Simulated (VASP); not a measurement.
# CaAs2Pd2 with rev-vdW-DF2: from relaxation to properties, part 2 of 6

What structure and properties does rev-vdW-DF2 give CaAs2Pd2, and how near are they to the measured ones? The start is a computed cell from the Materials Project.

VASP 6.6.1; rev-vdW-DF2; plane waves and PAW (Ca_sv, As, Pd).

So far. Step 2 (Full relaxation (rev-vdW-DF2)): It ends with a largest force of 0.005 eV/Å and a pressure of 0.01 GPa.

**3. Density, ELF and potential (rev-vdW-DF2)**

The relaxed cell gets a fresh self-consistent run, on a basis set for its own volume, to fix the density and to check the remaining stress.

File INCAR:

```
SYSTEM = CaAs2Pd2
PREC = Accurate
ENCUT = 400
EDIFF = 1E-06
NELM = 100
ISMEAR = 1
SIGMA = 0.2
LREAL = .FALSE.
ALGO = Normal
GGA = MK
AGGAC = 0
LUSE_VDW = .TRUE.
PARAM1 = 0.1234
PARAM2 = 0.711357
ZAB_VDW = -1.8867
LASPH = .TRUE.
NBANDS = 26
LORBIT = 11
LWAVE = .FALSE.
LCHARG = .TRUE.
ISIF = 2
LELF = .TRUE.
LVHAR = .TRUE.
```

File POSCAR:

```
CaAs2Pd2
1.0
   -2.1586138166      2.1586138166      5.1143084245
    2.1586138166     -2.1586138166      5.1143084245
    2.1586138166      2.1586138166     -5.1143084245
Ca As Pd
1 2 2
Direct
    0.0000000000      0.0000000000      0.0000000000
    0.3790456275      0.3790456275      0.0000000000
    0.6209543725      0.6209543725      0.0000000000
    0.7500000000      0.2500000000      0.5000000000
    0.2500000000      0.7500000000      0.5000000000
```

File KPOINTS:

```
Automatic mesh
0
Gamma
7 7 7
0 0 0
```

Potentials, in the order of the species: Ca_sv, As and Pd (PBE family, release 64).

Launch:

```
> mpirun -np 4 vasp_std
```

The program printed:

```text
[banner, memory and clock lines left out]
running    4 mpi-ranks, on    1 nodes
 distrk:  each k-point on    4 cores,    1 groups
 distr:  one band on    1 cores,    4 groups

 POSCAR found type information on POSCAR CaAsPd
 POSCAR found :  3 types and       5 ions
 [... a notice as in an earlier step ...]

 [... a notice as in an earlier step ...]

 LDA part: xc-table for (Slater+PW92), standard interpolation
|                                                                             |
|           W    W    AA    RRRRR   N    N  II  N    N   GGGG   !!!           |
|           W    W   A  A   R    R  NN   N  II  NN   N  G    G  !!!           |
|           W    W  A    A  R    R  N N  N  II  N N  N  G       !!!           |
|           W WW W  AAAAAA  RRRRR   N  N N  II  N  N N  G  GGG   !            |
|           WW  WW  A    A  R   R   N   NN  II  N   NN  G    G                |
|           W    W  A    A  R    R  N    N  II  N    N   GGGG   !!!           |
|                                                                             |
|     The number of bands has been changed from the values supplied in        |
|     The orbitals not found in the WAVECAR file will be initialized with     |
|     random numbers, which is usually adequate. For correlated               |
|     calculations, however, you should redo the groundstate calculation.     |
|     I found NBANDS = 26. Now, NBANDS = 28.                                  |
|                                                                             |

 POSCAR, INCAR and KPOINTS ok, starting setup
 FFT: planning ... GRIDC
 FFT: planning ... GRID_SOFT
 FFT: planning ... GRID
 WAVECAR not read
 entering main loop
       N       E                     dE             d eps       ncg     rms          rms(c)
DAV:   1     0.238615261092E+03    0.23862E+03   -0.16339E+04  2240   0.110E+03
DAV:   2    -0.467997277270E+01   -0.24330E+03   -0.23554E+03  2424   0.283E+02
DAV:   3    -0.156722384881E+02   -0.10992E+02   -0.10814E+02  3120   0.557E+01
DAV:   4    -0.160531831779E+02   -0.38094E+00   -0.37961E+00  3444   0.870E+00
DAV:   5    -0.160577042527E+02   -0.45211E-02   -0.45201E-02  2900   0.925E-01    0.111E+01
DAV:   6    -0.157232026859E+02    0.33450E+00   -0.30138E+00  2704   0.124E+01    0.628E+00
DAV:   7    -0.156045948381E+02    0.11861E+00   -0.65766E-01  2776   0.631E+00    0.366E+00
DAV:   8    -0.155783927866E+02    0.26202E-01   -0.69719E-02  2832   0.177E+00    0.345E-01
DAV:   9    -0.155762570436E+02    0.21357E-02   -0.11124E-02  2624   0.690E-01    0.151E-01
DAV:  10    -0.155763690883E+02   -0.11204E-03   -0.13359E-03  2948   0.214E-01    0.749E-02
DAV:  11    -0.155764187955E+02   -0.49707E-04   -0.20312E-04  2772   0.814E-02    0.200E-02
DAV:  12    -0.155764153299E+02    0.34656E-05   -0.38604E-05  2832   0.444E-02    0.681E-03
DAV:  13    -0.155764152043E+02    0.12553E-06   -0.48478E-06  2632   0.162E-02
   1 F= -.15576415E+02 E0= -.15579360E+02  d E =0.883301E-02
```

Wall time 85 s (4 MPI ranks of AMD EPYC 7R43, shared host); peak memory 1.1 GiB.

Parts of OUTCAR (step 3):

```text
  LATTYP: Found a body centered tetragonal cell.
 ALAT       =     4.3172276332
 C/A-ratio  =     2.3692558554

The static configuration has the point symmetry D_4h.

 Found     40 irreducible k-points:

   k-points           NKPTS =     40   k-points in BZ     NKDIM =     40   number of bands    NBANDS=     28

   NELECT =      40.0000    total number of electrons

 E-fermi :   6.7910

 k-point     1 :       0.0000    0.0000    0.0000
  band No.  band energies     occupation
    ...
     15       4.2328      2.00000
     16       4.6038      2.00000
     17       5.4758      2.00000
     18       5.4758      2.00000
     19       5.4925      2.00000
     20       7.2748     -0.00330
     21       7.2748     -0.00330
     22       7.6088     -0.00000
     23       8.3490     -0.00000
     24      10.1160     -0.00000
    ...

 k-point     2 :       0.1429   -0.0000    0.0000
  band No.  band energies     occupation
    ...
     16       4.4715      2.00000
     17       4.8708      2.00000
     18       5.0043      2.00000
     19       6.1054      2.00001
     20       6.6094      2.02551
     21       7.2172     -0.01023
     22       8.2142     -0.00000
     23       9.0265     -0.00000
     24      10.3259     -0.00000
     25      10.4279     -0.00000
    ...

Total vdW correction in eV:      6.9333142

  Total        0.0337991      0.0337991     -0.0345378      0.0000000     -0.0000000      0.0000000
  in kB        0.5680927      0.5680927     -0.5805086      0.0000000     -0.0000000      0.0000000
  external PRESSURE =       0.1852256 kB  Pullay stress =       0.0000000 kB

 POSITION                                       TOTAL-FORCE (eV/Angst)
 -----------------------------------------------------------------------------------
      0.00000      0.00000      0.00000        -0.000000     -0.000000      0.000000
      0.00000      0.00000      3.87711         0.000000      0.000000      0.005345
      0.00000      0.00000      6.35150        -0.000000     -0.000000     -0.005345
      0.00000      2.15861      2.55715        -0.000000     -0.000000      0.000000
      2.15861      0.00000      2.55715        -0.000000     -0.000000      0.000000
 -----------------------------------------------------------------------------------
    total drift:                                0.000000     -0.000000     -0.000000

  FREE ENERGIE OF THE ION-ELECTRON SYSTEM (eV)
  ---------------------------------------------------
  free  energy   TOTEN  =       -15.5764152043 eV

  energy  without entropy=      -15.5852482143  energy(sigma->0) =      -15.57935954

Total vdW correction in eV:      6.9332582

[... 5 parts as in an earlier step ...]

[... 7 further parts left out ...]
```

Numbers from this step:

| Quantity | Value |
| --- | --- |
| SCF cycles | 13 |
| bands | 28 |
| pressure | 0.01852 GPa |

Valence electrons inside each PAW sphere by angular momentum. Sphere charges, by row:

```
atom  s (e)  p (e)  d (e)  tot (e)
 Ca1  2.025  5.836  0.256    8.116
 As2  1.224  1.464  0.079    2.767
 As3  1.224  1.464  0.079    2.767
 Pd4  0.443  0.491   8.64    9.574
 Pd5  0.443  0.491   8.64    9.574
```

ELF in the ac plane of the conventional cell at fractional y = 0.000, with atoms of Ca and As and Pd within 0.2 Å of it. It is the smooth field of the valence electrons, not physical close to the nuclei.

Values, 24 rows by 14 columns, each cell a mean:
```
0.59 0.69 0.67 0.32 0.05 0.06 0.10 0.10 0.08 0.04 0.12 0.52 0.73 0.65
0.66 0.60 0.38 0.12 0.08 0.15 0.19 0.19 0.18 0.11 0.07 0.22 0.51 0.64
0.20 0.15 0.09 0.12 0.20 0.25 0.25 0.25 0.25 0.24 0.17 0.09 0.10 0.18
0.05 0.08 0.14 0.23 0.28 0.28 0.27 0.27 0.28 0.28 0.26 0.19 0.10 0.06
0.12 0.15 0.20 0.24 0.27 0.21 0.12 0.10 0.16 0.26 0.26 0.23 0.17 0.13
0.29 0.28 0.25 0.24 0.24 0.09 0.01 0.00 0.03 0.17 0.26 0.24 0.27 0.29
0.57 0.54 0.44 0.30 0.26 0.12 0.02 0.02 0.06 0.19 0.27 0.36 0.50 0.56
0.67 0.73 0.71 0.50 0.30 0.25 0.20 0.19 0.21 0.26 0.38 0.61 0.73 0.70
0.53 0.70 0.80 0.71 0.44 0.27 0.26 0.26 0.26 0.33 0.57 0.77 0.77 0.60
0.57 0.70 0.79 0.75 0.54 0.32 0.24 0.24 0.27 0.41 0.65 0.79 0.77 0.63
0.74 0.74 0.72 0.62 0.44 0.27 0.18 0.16 0.21 0.34 0.53 0.68 0.74 0.75
0.72 0.67 0.57 0.42 0.28 0.16 0.10 0.09 0.12 0.21 0.34 0.49 0.62 0.70
0.74 0.71 0.63 0.49 0.33 0.19 0.12 0.11 0.15 0.25 0.40 0.56 0.67 0.73
0.69 0.75 0.76 0.69 0.50 0.30 0.21 0.20 0.24 0.39 0.60 0.73 0.76 0.71
0.51 0.68 0.80 0.75 0.53 0.31 0.25 0.25 0.26 0.39 0.65 0.80 0.77 0.59
0.59 0.71 0.78 0.64 0.38 0.27 0.26 0.27 0.26 0.29 0.49 0.74 0.77 0.65
0.67 0.68 0.62 0.41 0.28 0.20 0.12 0.10 0.15 0.25 0.32 0.51 0.67 0.68
0.46 0.43 0.35 0.27 0.24 0.09 0.01 0.00 0.03 0.17 0.26 0.29 0.39 0.45
0.21 0.21 0.22 0.24 0.25 0.13 0.03 0.02 0.06 0.19 0.26 0.22 0.22 0.21
0.09 0.12 0.19 0.25 0.28 0.26 0.21 0.19 0.23 0.27 0.27 0.22 0.15 0.10
0.05 0.06 0.10 0.20 0.27 0.27 0.27 0.27 0.27 0.27 0.24 0.15 0.08 0.06
0.40 0.31 0.14 0.08 0.15 0.22 0.24 0.23 0.23 0.19 0.11 0.10 0.23 0.36
0.69 0.70 0.54 0.19 0.06 0.10 0.15 0.16 0.13 0.08 0.08 0.35 0.64 0.69
0.51 0.67 0.71 0.37 0.05 0.04 0.08 0.08 0.06 0.04 0.15 0.58 0.72 0.58
```
Columns run along a (4.3 Å), rows up along c (10.2 Å), edges of the conventional cell, whose origin can differ from the input's. Atoms in or near the plane, at fractional coordinates: Ca at (0.00, 0.00), As at (0.00, 0.38), As at (0.00, 0.62), Pd at (0.50, 0.75), Pd at (0.50, 0.25).

Valence density in the ac plane of the conventional cell at fractional y = 0.000, with atoms of Ca and As and Pd within 0.2 Å of it. It is the smooth field of the valence electrons, not physical close to the nuclei.

Ten even steps from '0' (-0.1 e/Å³) to '9' (6.1 e/Å³), each cell a mean:
```
86200000000147
32000000000012
00000000000000
00000011100000
00001244310000
00001479621000
00001367521000
01101122210011
00100000000110
00100000000110
11000000000011
10000000000001
11000000000001
01100000000011
00100000000110
00100011100110
11001244311001
00001479631000
00001367521000
00000122210000
00000000000000
10000000000000
53100000000024
97300000000158
```
Columns run along a (4.3 Å), rows up along c (10.2 Å), edges of the conventional cell, whose origin can differ from the input's. Atoms in or near the plane, at fractional coordinates: Ca at (0.00, 0.00), As at (0.00, 0.38), As at (0.00, 0.62), Pd at (0.50, 0.75), Pd at (0.50, 0.25).

Electrostatic potential energy in the ac plane of the conventional cell at fractional y = 0.000, with atoms of Ca and As and Pd within 0.2 Å of it. With pseudopotentials it is smooth inside the atoms' cores, unlike the true potential.

Values in eV, 24 rows by 14 columns, each cell a mean:
```
-35 -28 -19  -9  -2   1   2   3   2   0  -5 -13 -23 -32
-20 -16 -10  -4   0   2   3   3   2   1  -2  -6 -13 -19
 -6  -4  -2   0   1   1   1   1   1   1   1  -1  -3  -5
  0   1   1   1   0  -5 -12 -14  -9  -2   1   1   1   1
  2   2   2   0 -10 -32 -48 -52 -42 -21  -4   1   2   2
  1   1   1  -3 -24 -52 -62 -62 -60 -40 -12   0   1   1
 -9  -6  -3  -4 -20 -47 -61 -62 -57 -35 -10  -2  -4  -8
-42 -36 -17  -5  -6 -20 -34 -37 -28 -13  -4  -8 -26 -40
-19 -41 -35  -9  -2  -1  -3  -4  -2  -1  -3 -19 -44 -30
-26 -42 -33  -8   0   2   2   2   2   1  -2 -18 -43 -35
-37 -29 -12  -2   1   2   3   3   3   2   0  -5 -20 -34
 -8  -5  -2   1   2   3   3   3   3   2   2   0  -3  -7
-16 -11  -4   0   2   3   3   3   3   2   1  -2  -7 -14
-42 -40 -21  -4   1   2   3   3   3   2  -1 -10 -31 -42
-14 -39 -37  -9  -1   1   2   1   1   1  -3 -21 -44 -27
-33 -43 -30  -7  -2  -5 -12 -14  -9  -3  -3 -16 -40 -39
-31 -23  -9  -4 -11 -32 -48 -52 -42 -22  -6  -5 -15 -28
 -3  -2  -1  -4 -24 -52 -62 -62 -60 -40 -12  -1  -1  -2
  2   2   1  -2 -20 -47 -61 -62 -57 -35  -9   0   2   2
  2   2   2   1  -5 -20 -34 -37 -28 -12  -1   1   2   2
 -1  -1   0   1   1  -1  -3  -4  -2   0   1   1   0  -1
-11  -8  -4  -1   1   2   2   2   2   1   0  -3  -6 -10
-26 -22 -14  -6  -1   1   2   3   2   0  -3  -9 -18 -24
-39 -31 -21 -10  -3   1   2   2   2  -1  -5 -15 -26 -36
```
Columns run along a (4.3 Å; values clipped at the 3rd and 97th percentile), rows up along c (10.2 Å), edges of the conventional cell, whose origin can differ from the input's. Atoms in or near the plane, at fractional coordinates: Ca at (0.00, 0.00), As at (0.00, 0.38), As at (0.00, 0.62), Pd at (0.50, 0.75), Pd at (0.50, 0.25).

In this run the pressure is 0.02 GPa, small enough to go on.

[end of part 2 of 6]

[Lines on the potential files, build, host, timing and source positions are cut from VASP's logs without a mark.]

[Logs are printed without paths, hosts, clocks, repeated set-up lines and the standing remarks that a program may print on its own settings, such as how far it seeks lower states.]

[Hosts, paths, dates, database ids (printed as entryN), source tags and the programs' standing remarks are cut or masked in the printed files.]

[A measured line is paired with the nearest computed mode of its activity, which favours agreement.]

[In band tables of VASP the shares of atoms and orbitals are scaled to a sum of 1 inside the atoms' spheres.]
